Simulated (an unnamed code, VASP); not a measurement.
## Cross-check of SnTe between VASP and the unnamed code

Wanted: the spread between two codes on one cell, functional and k mesh. The cell is taken from a series of runs on this material, whose earlier steps may have relaxed, scaled, displaced or heated it; both programs get it as it stands.

Calculated with the unnamed code; plane waves, with VASP 6.6.1 beside it; LDA.

### Step 1. Starting point

Symmetry: Immm, No. 71, orthorhombic system. The conventional cell has a = 4.332 Å, b = 4.542 Å, c = 6.234 Å, α = 90.00°, β = 90.00°, γ = 90.00°. Nearest to Sn lie 6 Te at 3.12 to 3.14 Å. Nearest to Te lie 6 Sn at 3.12 to 3.14 Å. Farther neighbours and most contacts between anions are not listed.

Coordinates:

```
Sn Te
1.0
     0.07420    3.13718    3.11704
     3.13718    0.07420    3.11704
     3.21138    3.21138    0.00000
Sn Te
1 1
Cartesian
  0.0000 0.0000 0.0000
  3.2114 3.2114 3.1170
```

### Step 2. VASP: zone-centre phonons, LDA

Second derivatives magnify differences that forces hide, and they need a tight electronic threshold.

Lines of VASP's logs that name or quote its potential files are left out.

Contents of INCAR:

```
SYSTEM = SnTe
PREC = Accurate
ENCUT = 500
EDIFF = 1E-08
NELM = 120
ISMEAR = 0
SIGMA = 0.01
LREAL = .FALSE.
ALGO = Normal
GGA = PW92
NBANDS = 16
LORBIT = 11
LWAVE = .FALSE.
LCHARG = .FALSE.
ISIF = 2
IBRION = 8
LASPH = .TRUE.
GGA_COMPAT = .FALSE.
KPAR = 2
```

Contents of POSCAR:

```
SnTe
1.0
    0.0742040575      3.1371765274      3.1170366036
    3.1371765274      0.0742040575      3.1170366036
    3.2113805849      3.2113805849      0.0000000000
Sn Te
1 1
Direct
    0.0000000000      0.0000000000      0.0000000000
    0.5000000000      0.5000000000      0.5000000000
```

Contents of KPOINTS:

```
Automatic mesh
0
Gamma
12 12 12
0 0 0
```

PAW data sets: Sn_d and Te (LDA family, release 64).

The run is started by

```bash
$ mpirun -np 2 vasp_std
```

Numbers of over 12 decimals in the logs are rounded to 6 here.

Output:

```text
[banner, memory and clock lines left out]
running    2 mpi-ranks, on    1 nodes
 distrk:  each k-point on    1 cores,    2 groups
 distr:  one band on    1 cores,    1 groups

 POSCAR found type information on POSCAR SnTe
 POSCAR found :  2 types and       2 ions
|                                                                             |
|               ----> ADVICE to this user running VASP <----                  |
|                                                                             |
|     You enforced a specific xc type in the INCAR file but a different       |
|     [... a line on the potential file left out ...]
|     I HOPE YOU KNOW WHAT YOU ARE DOING!                                     |
|                                                                             |

 LDA part: xc-table for (Slater(with rela. corr.)+PW92), standard interpolation
 POSCAR, INCAR and KPOINTS ok, starting setup
 FFT: planning ... GRIDC
 FFT: planning ... GRID_SOFT
 FFT: planning ... GRID
 WAVECAR not read
 entering main loop
       N       E                     dE             d eps       ncg     rms          rms(c)
DAV:   1     0.123188183328E+03    0.12319E+03   -0.94415E+03  9040   0.141E+03
DAV:   2     0.155899480675E+01   -0.12163E+03   -0.11892E+03  9856   0.349E+02
DAV:   3    -0.858800114317E+01   -0.10147E+02   -0.10084E+02 11304   0.885E+01
DAV:   4    -0.886376514170E+01   -0.27576E+00   -0.27571E+00 11024   0.160E+01
DAV:   5    -0.887619364751E+01   -0.12429E-01   -0.12428E-01 13448   0.311E+00    0.478E+00
DAV:   6    -0.882029691424E+01    0.55897E-01   -0.11903E-01 12928   0.245E+00    0.301E+00
DAV:   7    -0.881578032236E+01    0.45166E-02   -0.41557E-02 11936   0.107E+00    0.721E-01
DAV:   8    -0.881488030166E+01    0.90002E-03   -0.65717E-03 11408   0.660E-01    0.142E-01
DAV:   9    -0.881490746128E+01   -0.27160E-04   -0.59648E-04 13008   0.221E-01    0.464E-02
DAV:  10    -0.881488772136E+01    0.19740E-04   -0.62675E-05 11856   0.688E-02    0.241E-02
DAV:  11    -0.881488713017E+01    0.59119E-06   -0.27542E-05 11944   0.396E-02    0.193E-02
DAV:  12    -0.881488678023E+01    0.34995E-06   -0.25274E-06 11336   0.112E-02    0.112E-02
DAV:  13    -0.881488676222E+01    0.18006E-07   -0.13744E-07 11944   0.219E-03    0.700E-03
DAV:  14    -0.881488672950E+01    0.32720E-07   -0.75181E-08 11448   0.347E-03    0.350E-03
DAV:  15    -0.881488672582E+01    0.36775E-08   -0.28220E-08 10336   0.874E-04
   1 F= -.88148867E+01 E0= -.88148866E+01  d E =-.258730E-06
 Linear response reoptimize wavefunctions to high precision
DAV:   1    -0.881488672565E+01    0.16826E-09   -0.18439E-09  8376   0.325E-04
DAV:   2    -0.881488672567E+01   -0.17735E-10   -0.20028E-10  6048   0.976E-05
 Linear response DOF=           4
 Linear response progress:
  Degree of freedom:   1/  4
       N       E                     dE             d eps       ncg     rms          rms(c)
RMM:   1    -0.217705495840E+00   -0.21771E+00    0.32978E-01 18401   0.106E+01
RMM:   2    -0.223088832473E+00   -0.53833E-02   -0.12037E-02 27073   0.880E-01    0.817E-02
RMM:   3    -0.222949250989E+00    0.13958E-03   -0.94713E-04 29905   0.246E-01    0.431E-02
RMM:   4    -0.222689221857E+00    0.26003E-03   -0.84445E-05 29910   0.735E-02    0.833E-03
RMM:   5    -0.222684964733E+00    0.42571E-05   -0.76682E-06 30904   0.226E-02    0.388E-03
RMM:   6    -0.222690492397E+00   -0.55277E-05   -0.12065E-06 30595   0.782E-03    0.138E-03
RMM:   7    -0.222690848830E+00   -0.35643E-06   -0.28751E-07 31277   0.306E-03    0.756E-04
RMM:   8    -0.222688624132E+00    0.22247E-05    0.18942E-07 30365   0.135E-03    0.153E-04
RMM:   9    -0.222688477190E+00    0.14694E-06    0.31641E-07 32017   0.610E-04    0.206E-04
RMM:  10    -0.222688363575E+00    0.11362E-06    0.52051E-07 32218   0.294E-04    0.195E-04
RMM:  11    -0.222688395226E+00   -0.31650E-07    0.42938E-07 32605   0.157E-04    0.370E-04
RMM:  12    -0.222688052532E+00    0.34269E-06    0.23320E-07 29285   0.981E-05    0.928E-05
RMM:  13    -0.222687926715E+00    0.12582E-06    0.12152E-07 31777   0.585E-05    0.482E-06
RMM:  14    -0.222687898640E+00    0.28075E-07    0.54314E-08 32472   0.341E-05    0.111E-05
RMM:  15    -0.222687864674E+00    0.33967E-07    0.29933E-08 30802   0.250E-05    0.101E-05
RMM:  16    -0.222687863250E+00    0.14236E-08    0.12365E-08 29799   0.190E-05    0.517E-06
 first order change of Fermi-energy  -0.57906E-04
 force on displaced ion       1 direction 1 :  -0.103   0.266   0.000
 Linear response progress:
  Degree of freedom:   2/  4
       N       E                     dE             d eps       ncg     rms          rms(c)
RMM:   1    -0.217878438826E+00   -0.21788E+00    0.32356E-01 10853   0.105E+01
RMM:   2    -0.223196418383E+00   -0.53180E-02   -0.12038E-02 15815   0.877E-01    0.858E-02
RMM:   3    -0.223040249484E+00    0.15617E-03   -0.93943E-04 17451   0.244E-01    0.454E-02
RMM:   4    -0.222767101382E+00    0.27315E-03   -0.87637E-05 17445   0.743E-02    0.813E-03
RMM:   5    -0.222765969945E+00    0.11314E-05   -0.76711E-06 17958   0.226E-02    0.386E-03
RMM:   6    -0.222772125293E+00   -0.61553E-05   -0.12982E-06 17767   0.795E-03    0.136E-03
RMM:   7    -0.222772153787E+00   -0.28494E-07   -0.31846E-07 18250   0.311E-03    0.802E-04
RMM:   8    -0.222769924557E+00    0.22292E-05    0.14063E-07 17748   0.138E-03    0.152E-04
RMM:   9    -0.222769807573E+00    0.11698E-06    0.28929E-07 18699   0.628E-04    0.245E-04
RMM:  10    -0.222769663053E+00    0.14452E-06    0.42947E-07 18715   0.305E-04    0.213E-04
RMM:  11    -0.222769728044E+00   -0.64991E-07    0.40661E-07 19383   0.159E-04    0.384E-04
RMM:  12    -0.222769392139E+00    0.33590E-06    0.16754E-07 17596   0.103E-04    0.117E-04
RMM:  13    -0.222769273556E+00    0.11858E-06    0.86323E-08 18683   0.583E-05    0.255E-05
RMM:  14    -0.222769234353E+00    0.39203E-07    0.32088E-08 18890   0.344E-05    0.335E-06
RMM:  15    -0.222769191468E+00    0.42886E-07    0.86976E-09 18015   0.250E-05    0.732E-06
RMM:  16    -0.222769187536E+00    0.39316E-08   -0.70618E-09 17375   0.187E-05    0.404E-06
 first order change of Fermi-energy   0.23070E-04
 force on displaced ion       1 direction 3 :   0.000   0.000  -0.280
 Linear response progress:
  Degree of freedom:   3/  4
       N       E                     dE             d eps       ncg     rms          rms(c)
RMM:   1    -0.480640240602E-01   -0.48064E-01    0.63523E-02 33170   0.875E-01
RMM:   2    -0.485003500895E-01   -0.43633E-03   -0.20079E-03 28754   0.218E-01    0.656E-02
RMM:   3    -0.486487454520E-01   -0.14840E-03   -0.16694E-04 29173   0.636E-02    0.480E-02
RMM:   4    -0.488726040536E-01   -0.22386E-03   -0.25144E-05 28753   0.314E-02    0.595E-03
RMM:   5    -0.488824069681E-01   -0.98029E-05   -0.10367E-06 29750   0.761E-03    0.302E-03
RMM:   6    -0.488834799964E-01   -0.10730E-05   -0.98210E-08 29112   0.220E-03    0.738E-04
RMM:   7    -0.488816929862E-01    0.17870E-05   -0.13914E-08 29900   0.475E-04    0.121E-04
RMM:   8    -0.488818823437E-01   -0.18936E-06   -0.53175E-08 28763   0.156E-04    0.391E-05
RMM:   9    -0.488818782311E-01    0.41126E-08    0.17770E-07 31508   0.530E-05    0.186E-05
RMM:  10    -0.488819060330E-01   -0.27802E-07    0.39115E-07 31819   0.172E-05    0.305E-06
RMM:  11    -0.488818849420E-01    0.21091E-07    0.22310E-08 29480   0.818E-06    0.886E-07
RMM:  12    -0.488818855777E-01   -0.63571E-09   -0.10933E-08 22100   0.569E-06    0.400E-07
 first order change of Fermi-energy   0.57363E-04
 force on displaced ion       2 direction 1 :  -0.119   0.264   0.000
 Linear response progress:
  Degree of freedom:   4/  4
       N       E                     dE             d eps       ncg     rms          rms(c)
RMM:   1    -0.480820982775E-01   -0.48082E-01    0.64728E-02 19283   0.884E-01
RMM:   2    -0.485500320659E-01   -0.46793E-03   -0.20314E-03 16865   0.220E-01    0.691E-02
RMM:   3    -0.486996563774E-01   -0.14962E-03   -0.16452E-04 17040   0.638E-02    0.499E-02
RMM:   4    -0.489296515747E-01   -0.23000E-03   -0.26234E-05 16878   0.323E-02    0.592E-03
RMM:   5    -0.489370101926E-01   -0.73586E-05   -0.10663E-06 17423   0.778E-03    0.307E-03
RMM:   6    -0.489381782365E-01   -0.11680E-05   -0.96024E-08 17039   0.223E-03    0.739E-04
RMM:   7    -0.489364449337E-01    0.17333E-05   -0.22000E-09 17490   0.473E-04    0.118E-04
RMM:   8    -0.489366265519E-01   -0.18162E-06    0.47100E-08 16849   0.154E-04    0.381E-05
RMM:   9    -0.489366320534E-01   -0.55015E-08    0.18389E-07 18298   0.536E-05    0.186E-05
RMM:  10    -0.489366586466E-01   -0.26593E-07    0.39726E-07 18434   0.180E-05    0.310E-06
RMM:  11    -0.489366366374E-01    0.22009E-07    0.25980E-08 17258   0.851E-06    0.864E-07
RMM:  12    -0.489366374284E-01   -0.79099E-09   -0.80768E-09 12995   0.589E-06    0.403E-07
 first order change of Fermi-energy   0.36449E-04
 force on displaced ion       2 direction 3 :   0.000   0.000  -0.274
 Linear response finished
```

From OUTCAR (step 2):

```text
ion  position               nearest neighbor table
   1  0.000  0.000  0.000-   2 3.12   2 3.12   2 3.14   2 3.14   2 3.14   2 3.14
   2  0.500  0.500  0.500-   1 3.12   1 3.12   1 3.14   1 3.14   1 3.14   1 3.14

  LATTYP: Found a body centered orthorhombic cell.
 ALAT       =     4.3316972081
 B/A-ratio  =     1.0484523176
 C/A-ratio  =     1.4391756643

 Subroutine GETGRP returns: Found  8 space group operations
 (whereof  8 operations were pure point group operations)

The static configuration has the point symmetry D_2h.

 Found    280 irreducible k-points:

   k-points           NKPTS =    280   k-points in BZ     NKDIM =    280   number of bands    NBANDS=     16

   dimension x,y,z NGX =    32 NGY =   32 NGZ =   36
   dimension x,y,z NGXF=    64 NGYF=   64 NGZF=   72

   ENCUT  =  500.0 eV  36.75 Ry    6.06 a.u.   8.06  8.06  8.28*2*pi/ulx,y,z

   NELECT =      20.0000    total number of electrons

 k-points in reciprocal lattice and weights: Automatic mesh
   0.00000000  0.00000000  0.00000000       0.001
   0.08333333 -0.00000000  0.00000000       0.002
   0.16666667 -0.00000000  0.00000000       0.002
   0.25000000 -0.00000000  0.00000000       0.002
   0.33333333 -0.00000000  0.00000000       0.002
   0.41666667 -0.00000000  0.00000000       0.002
   0.50000000 -0.00000000  0.00000000       0.001
   0.08333333  0.08333333  0.00000000       0.001
   0.16666667  0.08333333  0.00000000       0.002
[...]
0.25000000  0.25000000  0.50000000       0.001
  -0.25000000  0.25000000  0.50000000       0.001

 average (electrostatic) potential at core
       1-100.1907       2 -88.5132

  Total       -0.3030464     -0.3030464      0.0230183     -0.3223048      0.0000000      0.0000000
  in kB       -7.9179532     -7.9179532      0.6014194     -8.4211329      0.0000000      0.0000000
  external PRESSURE =      -5.0781624 kB  Pullay stress =       0.0000000 kB

  energy-cutoff  :      500.00
  volume of cell :       61.32
      direct lattice vectors                 reciprocal lattice vectors
     0.074204058  3.137176527  3.117036604    -0.163240122  0.163240122  0.160408768
     3.137176527  0.074204058  3.117036604     0.163240122 -0.163240122  0.160408768
     3.211380585  3.211380585  0.000000000     0.155696277  0.155696277 -0.160408768

 POSITION                                       TOTAL-FORCE (eV/Angst)
 -----------------------------------------------------------------------------------
      0.00000      0.00000      0.00000         0.000000     -0.000000      0.000000
      3.21138      3.21138      3.11704        -0.000000      0.000000      0.000000
 -----------------------------------------------------------------------------------
    total drift:                                0.000000     -0.000000     -0.000000

 Eigenvectors and eigenvalues of the dynamical matrix
 ----------------------------------------------------

   1 f  =    1.222093 THz     7.678637 2PiTHz   40.764638 cm-1     5.054169 meV
             X         Y         Z           dx          dy          dz
      0.000000  0.000000  0.000000     0.504790   -0.504790    0.000000
      3.211381  3.211381  3.117037    -0.495164    0.495164   -0.000000

   2 f  =    1.049863 THz     6.596485 2PiTHz   35.019665 cm-1     4.341883 meV
             X         Y         Z           dx          dy          dz
      0.000000  0.000000  0.000000    -0.000000    0.000000    0.723837
      3.211381  3.211381  3.117037     0.000000   -0.000000   -0.689971

   3 f  =    0.022982 THz     0.144400 2PiTHz    0.766594 cm-1     0.095045 meV
             X         Y         Z           dx          dy          dz
      0.000000  0.000000  0.000000     0.475765    0.475765    0.000000
      3.211381  3.211381  3.117037     0.523113    0.523113    0.000000

   4 f/i=    0.006193 THz     0.038912 2PiTHz    0.206579 cm-1     0.025612 meV
             X         Y         Z           dx          dy          dz
      0.000000  0.000000  0.000000     0.000000   -0.000000   -0.689971
      3.211381  3.211381  3.117037     0.000000   -0.000000   -0.723837

   5 f/i=    0.010296 THz     0.064690 2PiTHz    0.343430 cm-1     0.042580 meV
             X         Y         Z           dx          dy          dz
      0.000000  0.000000  0.000000    -0.495164    0.495164   -0.000000
      3.211381  3.211381  3.117037    -0.504790    0.504790   -0.000000

   6 f/i=    0.783715 THz     4.924228 2PiTHz   26.141924 cm-1     3.241184 meV
             X         Y         Z           dx          dy          dz
      0.000000  0.000000  0.000000    -0.523113   -0.523113   -0.000000
      3.211381  3.211381  3.117037     0.475765    0.475765    0.000000

 ELASTIC MODULI CONTR FROM IONIC RELAXATION (kBar)
 Direction    XX          YY          ZZ          XY          YZ          ZX
 --------------------------------------------------------------------------------
 XX           0.0000      0.0000      0.0000      0.0000      0.0000      0.0000
 YY           0.0000      0.0000      0.0000      0.0000      0.0000      0.0000
 ZZ           0.0000      0.0000      0.0000      0.0000      0.0000      0.0000
 XY           0.0000      0.0000      0.0000      0.0000      0.0000      0.0000
 YZ           0.0000      0.0000      0.0000      0.0000      0.0000      0.0000
 ZX           0.0000      0.0000      0.0000      0.0000      0.0000      0.0000
 --------------------------------------------------------------------------------
```

Energies printed during the response cycles are not total energies of the cell.

[end of part 1 of 2]

[Lines on the potential files, build, host, timing and source positions are cut from VASP's logs without a mark.]

[Logs are printed without paths, hosts, clocks, repeated set-up lines and the standing remarks that a program may print on its own settings, such as how far it seeks lower states.]

[Hosts, paths, dates, database ids (printed as entryN), source tags and the programs' standing remarks are cut or masked in the printed files.]

[VASP runs that did not converge can be left out without a line of their own.]
